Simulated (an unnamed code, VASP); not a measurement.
## Two plane-wave programs on Si

```
Si
1.0
     3.83132    0.00000    0.00000
    -1.91566    3.31802    0.00000
     0.00000    0.00000    6.33262
Si
4
Direct
  0.24292 0.48584 0.15776
  0.66667 0.33333 0.56301
  0.33333 0.66667 0.43699
  0.66667 0.33333 0.93699
```

Alike in both runs: task single point; functional LDA; k mesh 12 × 12 × 6; occupations gaussian, width 0.03 eV; no spin polarisation.

|  | VASP | unnamed code |
| --- | --- | --- |
| version | VASP 6.6.1 | unnamed code |
| potentials or method | VASP PAW LDA potentials, release 64 (Si), cutoff 520 eV | scalar-relativistic, plane waves, PAW |
| valence electrons in the cell | 16 | 16 |

The unnamed code gave:

| Quantity | Value |
| --- | --- |
| gap on the k mesh at the Fermi level (eV) | none |
| pressure (GPa) | 7.2 |
| traceless stress, the component that is largest in VASP (GPa) | 19.77 |
| rms of the force components (eV/Å) | 4.646 |

Question: Estimate VASP's values.

Answer: gap on the k mesh at the Fermi level (eV): none; pressure (GPa): 7.1; traceless stress, the component that is largest in VASP (GPa): 19.69; rms of the force components (eV/Å): 4.626.

LDA's correlation is that of Perdew and Zunger in VASP and of Perdew and Wang (1992) in the unnamed code. Atom by atom the forces differ by 0.020 eV/Å (rms over components). A gap of «none» marks a metal or a gap that the smearing closes.

Time and hardware:

- unnamed code: 18 s of wall time on 1 thread of an Intel Xeon Platinum 8488C (Sapphire Rapids), started by `dft run input.yaml --threads 1 --pin off --max-ram 2560MiB --backend cpu --events-out ev --progress --plain --runs-dir out`.

Each run was timed once on a shared host, so it is rough. A run may also have computed things that aren't shown. The unnamed code was a development build. These times show the scale of the cost.
